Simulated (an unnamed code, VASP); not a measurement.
ZnHg in VASP and in the unnamed code

File INCAR:

```
SYSTEM = ZnHg
PREC = Accurate
ENCUT = 520
EDIFF = 1E-6
ISMEAR = 0
SIGMA = 0.1
LREAL = .False.
LASPH = .True.
NELM = 100
ALGO = Normal
ISIF = 2
LWAVE = .False.
LCHARG = .True.
GGA = PS
LELF = .True.
LVHAR = .True.
NBANDS = 19
```

File KPOINTS:

```
regular mesh
0
Gamma
  9 9 4
  0 0 0
```

POSCAR

```
ZnHg
1.0
    2.9121592839      0.0000000000      0.0000000000
   -1.4560796420      2.5220039197      0.0000000000
    0.0000000000      0.0000000000      4.3203338508
Hg Zn
1 1
Direct
    0.0000000000      0.0000000000      0.5000000000
    0.6666666700      0.3333333300      0.0000000000
```

Input for the unnamed code:

```yaml
crystal:
  lattice:
    - [2.9121592839, 0.0, 0.0]
    - [-1.456079642, 2.5220039197, 0.0]
    - [0.0, 0.0, 4.3203338508]
  atoms:
    - { symbol: Hg, position: [0.0, 0.0, 0.5] }
    - { symbol: Zn, position: [0.66666667, 0.33333333, 0.0] }
basis:
  ecutwfc: 420
kpoints:
  mp_grid: { grid: [9, 9, 4] }
hamiltonian:
  xc: pbesol
scf:
  occupations: { method: gaussian, width: 0.1 }
output:
  forces: true
  stress: true
  eigenvalues: true
```

Alike in both runs: task single point; functional PBEsol; k mesh 9 × 9 × 4; occupations gaussian, width 0.1 eV; no spin polarisation.

|  | VASP | unnamed code |
| --- | --- | --- |
| version | VASP 6.6.1 | unnamed code |
| potentials or method | VASP PAW PBE potentials, release 64 (Hg, Zn) | scalar-relativistic, plane waves, PAW |
| plane-wave cutoff (eV) | 520 | 420 |
| valence electrons in the cell | 24 | 32 |

```tsv
	VASP	unnamed code	unnamed code less VASP
gap on the k mesh at the Fermi level (eV)	none	none	-
pressure (GPa)	16.8	15.8	-1.04
largest component of the traceless stress (GPa)	6.76	6.64	-0.114
```

A gap of «none» marks a metal or a gap that the smearing closes. With one functional, cell and mesh, what is left measures potentials, basis and numerics. The two sets of potentials don't hold the same shells in valence.

Caveats: the k mesh is coarse (spacing up to 0.36 Å⁻¹), so the values aren't converged; so large a pressure means that the cell lies far from this level's equilibrium, or that cutoff or potentials fall short (VASP); the potentials were made for another functional, which shifts forces and pressure (VASP). The runs have no spin-orbit coupling, so splittings on Hg are missing.

Cost of the runs:

|  | VASP | unnamed code |
| --- | --- | --- |
| wall time | not given | 4.2 s |
| run on | 1 core | 1 thread |
| processor | Intel Xeon 6975P-C (Granite Rapids) | not recorded |
| launch command | `mpirun -np 1 vasp_std > vasp.out` | `dft run input.yaml --threads 1 --pin off --max-ram 1331MiB --backend cpu --events-out ev --progress --plain --runs-dir out` |

Each run was timed once on a host shared with other jobs, which can slow it. A run may also have computed things that aren't shown. The unnamed code was a development build.
